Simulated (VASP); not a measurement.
# NaTeO3 (Pm-3m) in VASP: single point with PBEsol

Aim: the single point of NaTeO3 with PBEsol.

All numbers are computed with VASP 6.6.1; they aren't measurements. Logs are shortened: lines on timing, memory, paths and dates and some standing lists are left out, and cuts for length are marked.

**1. The crystal as given**

It takes space group Pm-3m (No. 221, cubic). The conventional cell has a = 4.066 Å, b = 4.066 Å, c = 4.066 Å, α = 90.00°, β = 90.00°, γ = 90.00°. Around Na (site symmetry m-3m) lie 12 O at 2.88 Å. Te (site symmetry m-3m) is surrounded by 6 O at 2.03 Å. O (site symmetry 4/mmm) is surrounded by 2 Te at 2.03 Å.

The cell comes from a database or a generator and needn't be the stable form of this composition.

**2. Single point, PBEsol**

Input file INCAR:

```
SYSTEM = NaTeO3
PREC = Accurate
ENCUT = 520
EDIFF = 1E-6
ISMEAR = -1
SIGMA = 0.1
LREAL = .FALSE.
LASPH = .TRUE.
NELM = 60
ALGO = Normal
ISIF = 2
LWAVE = .FALSE.
LCHARG = .TRUE.
GGA = PS
LELF = .TRUE.
LVHAR = .TRUE.
NBANDS = 24
```

Input file KPOINTS:

```
regular mesh
0
G
  6 6 6
  0 0 0
```

Input file POSCAR:

```
NaTeO3
1.0
    4.0663690000      0.0000000000      0.0000000000
    0.0000000000      4.0663690000      0.0000000000
    0.0000000000      0.0000000000      4.0663690000
Na Te O
1 1 3
Direct
    0.0000000000      0.0000000000      0.0000000000
    0.5000000000      0.5000000000      0.5000000000
    0.5000000000      0.5000000000      0.0000000000
    0.5000000000      0.0000000000      0.5000000000
    0.0000000000      0.5000000000      0.5000000000
```

Potentials or basis: VASP PAW PBE potentials, release 64 (Na_pv, Te, O).

Command:

```console
cat potpaw_PBE.64/Na_pv/POTCAR potpaw_PBE.64/Te/POTCAR potpaw_PBE.64/O/POTCAR > POTCAR
mpirun -np 1 vasp_std > vasp.out
```

OUTCAR:

```text
SYSTEM = NaTeO3
   PREC = Accurate
   ENCUT = 520
   EDIFF = 1E-6
   ISMEAR = -1
   LREAL = .FALSE.
   LASPH = .TRUE.
   NELM = 60
   ISIF = 2
   GGA = PS

 ion  position               nearest neighbor table
   1  0.000  0.000  0.000-
   2  0.500  0.500  0.500-   3 2.03   4 2.03   5 2.03   3 2.03   4 2.03   5 2.03
   3  0.500  0.500  0.000-   2 2.03   2 2.03
   4  0.500  0.000  0.500-   2 2.03   2 2.03
   5  0.000  0.500  0.500-   2 2.03   2 2.03

  LATTYP: Found a simple cubic cell.
 ALAT       =     4.0663690000

  Lattice vectors:

 A1 = (   4.0663690000,   0.0000000000,   0.0000000000)
 A2 = (   0.0000000000,   4.0663690000,   0.0000000000)
 A3 = (   0.0000000000,   0.0000000000,   4.0663690000)

Analysis of symmetry for initial positions (statically):
=====================================================================
 Subroutine PRICEL returns:
 Original cell was already a primitive cell.

 Routine SETGRP: Setting up the symmetry group for a
 simple cubic supercell.

 Subroutine GETGRP returns: Found 48 space group operations
 (whereof 48 operations were pure point group operations)
 out of a pool of 48 trial point group operations.

The static configuration has the point symmetry O_h .

Analysis of symmetry for dynamics (positions and initial velocities):
=====================================================================
 Subroutine PRICEL returns:
 Original cell was already a primitive cell.

 Routine SETGRP: Setting up the symmetry group for a
 simple cubic supercell.

 Subroutine GETGRP returns: Found 48 space group operations
 (whereof 48 operations were pure point group operations)
 out of a pool of 48 trial point group operations.

The dynamic configuration has the point symmetry O_h .

 Subroutine INISYM returns: Found 48 space group operations
 (whereof 48 operations are pure point group operations),
 and found     1 'primitive' translations

----------------------------------------------------------------------------------------

                                     Primitive cell
[... 85 lines left out ...]
   ICHARG =      2    charge: 1-file 2-atom 10-const
   ISPIN  =      1    spin polarized calculation?
   LNONCOLLINEAR =      F non collinear calculations
   LSORBIT =      F    spin-orbit coupling
   LASPH  =      T    aspherical Exc in radial PAW
   ENCUT  =  520.0 eV  38.22 Ry    6.18 a.u.   7.56  7.56  7.56*2*pi/ulx,y,z
   NELM   =     60;   NELMIN=  2; NELMDL= -5     # of ELM steps
   EDIFF  = 0.1E-05   stopping-criterion for ELM
   LREAL  =      F    real-space projection
   EDIFFG = 0.1E-04   stopping-criterion for IOM
   NSW    =      0    number of steps for IOM
   IBRION =     -1    ionic relax: 0-MD 1-quasi-New 2-CG
   NFREE  =      0    steps in history (QN), initial steepest desc. (CG)
   ISIF   =      2    stress and relaxation
   ISYM   =      2    0-nonsym 1-usesym 2-fastsym
   POTIM  = 0.5000    time-step for ionic-motion
   TEBEG  =    0.0;   TEEND  =   0.0 temperature during run
   PSTRESS=    0.0 pullay stress
   NELECT =      31.0000    total number of electrons
   NUPDOWN=      -1.0000    fix difference up-down
   EMIN   =  10.00;   EMAX   =-10.00  energy-range for DOS
   EFERMI =   0.00;   METHOD = LEGACY
   ISMEAR =    -1;   SIGMA  =   0.10  broadening in eV -4-tet -1-fermi 0-gaus
   EFERMI_NEDOS =   21; number of points for ismear=-14 and -15
   IALGO  =     38    algorithm
   IMIX   =      4    mixing-type and parameters
     AMIX     =   0.40;   BMIX     =  1.00
     AMIX_MAG =   1.60;   BMIX_MAG =  1.00
  volume/ion in A,a.u.               =      13.45        90.75
  Fermi-wavevector in a.u.,A,eV,Ry     =   1.264703  2.389942 21.762167  1.599474
  Thomas-Fermi vector in A             =   2.397995
   LORBIT       =      0    0 simple, 1 ext, 2 COOP (PROOUT), +10 PAW based schemes
   GGA     = PS    functional components
   LHFCALC =     F    Hartree Fock is set to
   AEXX    =    0.0000 exact exchange contribution
   IVDW    =     0    specifies the selected vdW correction
   LEPSILON=     F    determine dielectric tensor
   LRPA    =     F    only Hartree local field effects (RPA)
 non-spin polarized calculation
  energy-cutoff  :      520.00
  volume of cell :       67.24
 maximum number of plane-waves:      1856
   NGX = 15   NGY = 15   NGZ = 15

 number of electron      30.9999968 magnetization

 Free energy of the ion-electron system (eV)
  ---------------------------------------------------
  ext. energy  EPLUGINS =         0.00000000
  ---------------------------------------------------
  free energy    TOTEN  =       -26.72324944 eV

  energy without entropy =      -26.69276899  energy(sigma->0) =      -26.70800922

 E-fermi :   4.6824     XC(G=0): -10.0976

 val. band max:        4.6328067011   @ k =   0.3333   0.3333   0.1667
 cond. band min:       4.8674181427   @ k =   0.5000   0.1667   0.0000
 fundamental gap:      0.2346114416
 Fermi energy:         4.6823818174

 k-point     1 :       0.0000    0.0000    0.0000
  band No.  band energies     occupation
      1     -18.3232      2.00000
      2     -18.3232      2.00000
      3     -18.3232      2.00000
      4     -15.9752      2.00000
      5     -12.8045      2.00000
      6     -12.8045      2.00000
[... 529 lines left out ...]
     23      14.6970      0.00000
     24      18.2542      0.00000

------------------------ aborting loop because EDIFF is reached ----------------------------------------

  FORCE on cell =-STRESS in cart. coord.  units (eV):
  Direction    XX          YY          ZZ          XY          YZ          ZX
  --------------------------------------------------------------------------------------
  -------------------------------------------------------------------------------------
  Total       -1.4218441     -1.4218441     -1.4218441      0.0000000      0.0000000      0.0000000
  in kB      -33.8799078    -33.8799078    -33.8799078      0.0000000      0.0000000      0.0000000
  external PRESSURE =     -33.8799078 kB  Pullay stress =       0.0000000 kB

 VOLUME and BASIS-vectors are now :
 -----------------------------------------------------------------------------
  energy-cutoff  :      520.00
  volume of cell :       67.24
      direct lattice vectors                 reciprocal lattice vectors
     4.066369000  0.000000000  0.000000000     0.245919640  0.000000000  0.000000000
     0.000000000  4.066369000  0.000000000     0.000000000  0.245919640  0.000000000
     0.000000000  0.000000000  4.066369000     0.000000000  0.000000000  0.245919640

 POSITION                                       TOTAL-FORCE (eV/Angst)
 -----------------------------------------------------------------------------------
      0.00000      0.00000      0.00000         0.000000      0.000000      0.000000
      2.03318      2.03318      2.03318         0.000000      0.000000      0.000000
      2.03318      2.03318      0.00000         0.000000      0.000000      0.000000
      2.03318      0.00000      2.03318         0.000000      0.000000      0.000000
      0.00000      2.03318      2.03318         0.000000      0.000000      0.000000
 -----------------------------------------------------------------------------------
    total drift:                                0.000000      0.000000     -0.000000

  FREE ENERGIE OF THE ION-ELECTRON SYSTEM (eV)
  ---------------------------------------------------
  free  energy   TOTEN  =       -26.7232494425 eV

  energy  without entropy=      -26.6927689894  energy(sigma->0) =      -26.70800922
```

OSZICAR:

```text
N       E                     dE             d eps       ncg     rms          rms(c)
DAV:   1     0.273192649176E+03    0.27319E+03   -0.15034E+04   968   0.132E+03
DAV:   2    -0.934632028506E+01   -0.28254E+03   -0.26188E+03  1144   0.369E+02
DAV:   3    -0.308321506983E+02   -0.21486E+02   -0.21216E+02  1216   0.102E+02
DAV:   4    -0.312347082609E+02   -0.40256E+00   -0.40167E+00  1064   0.151E+01
DAV:   5    -0.312435756610E+02   -0.88674E-02   -0.88647E-02  1256   0.211E+00    0.274E+01
DAV:   6    -0.268626177458E+02    0.43810E+01   -0.12035E+01  1064   0.264E+01    0.122E+01
DAV:   7    -0.267673755109E+02    0.95242E-01   -0.83407E-01  1128   0.535E+00    0.161E+01
DAV:   8    -0.267605599876E+02    0.68155E-02   -0.14673E-02  1320   0.776E-01    0.163E+01
DAV:   9    -0.268056310498E+02   -0.45071E-01   -0.26227E-01  1176   0.335E+00    0.160E+01
DAV:  10    -0.267244139291E+02    0.81217E-01   -0.15927E-01  1024   0.260E+00    0.537E+00
DAV:  11    -0.267236065827E+02    0.80735E-03   -0.13399E-02  1112   0.747E-01    0.302E+00
DAV:  12    -0.267232652879E+02    0.34129E-03   -0.17098E-03  1152   0.289E-01    0.129E+00
DAV:  13    -0.267232743330E+02   -0.90451E-05   -0.18355E-04  1048   0.876E-02    0.514E-01
DAV:  14    -0.267232523075E+02    0.22026E-04   -0.33018E-05  1216   0.392E-02    0.792E-02
DAV:  15    -0.267232499933E+02    0.23141E-05   -0.77418E-06  1088   0.184E-02    0.603E-02
DAV:  16    -0.267232494425E+02    0.55086E-06   -0.10197E-06   576   0.726E-03
   1 F= -.26723249E+02 E0= -.26708009E+02  d E =-.304805E-01
```

stdout:

```text
POSCAR found type information on POSCAR NaTeO
 POSCAR found :  3 types and       5 ions
 scaLAPACK will be used
 -----------------------------------------------------------------------------
|                                                                             |
|                                                                             |
|     You enforced a specific xc type in the INCAR file but a different       |
|     I HOPE YOU KNOW WHAT YOU ARE DOING!                                     |
|                                                                             |
 -----------------------------------------------------------------------------

 LDA part: xc-table for (Slater+PW92), standard interpolation
 POSCAR, INCAR and KPOINTS ok, starting setup
 FFT: planning ... GRIDC
 FFT: planning ... GRID_SOFT
 FFT: planning ... GRID
 WAVECAR not read
 entering main loop
```

It took 26 s on 1 thread of Intel Xeon Platinum 8375C at 2.90GHz (Ice Lake), shared host; peak memory 0.18 GiB.

Results:

```yaml
Free_energy: -26.7232 eV
Pressure: -3.4 GPa
Band_gap_on_the_k_mesh: none (metal or under the smearing width)
```

Levels at points of the mesh, in eV from the Fermi level:
```tsv
k point	band 12	band 13	band 14	band 15	band 16	band 17	band 18	band 19
(0.00, 0.00, 0.00)	-2.58	-2.58	-2.37	-2.37	-2.37	3.51	8.94	8.94
(0.50, 0.00, 0.00)	-2.92	-2.68	-2.47	-2.47	-0.06	4.81	6.35	6.85
(0.50, 0.50, 0.00)	-3.54	-2.89	-2.89	-1.36	2.23	3.59	3.59	6.96
(0.50, 0.50, 0.50)	-3.80	-1.35	-1.35	-1.35	2.21	2.21	2.21	4.31
```

Caveat: the PAW data sets were made with another functional, which shifts forces and pressure a little; an odd number of electrons without spin polarisation forces a metal; a magnetic or distorted state may lie lower.
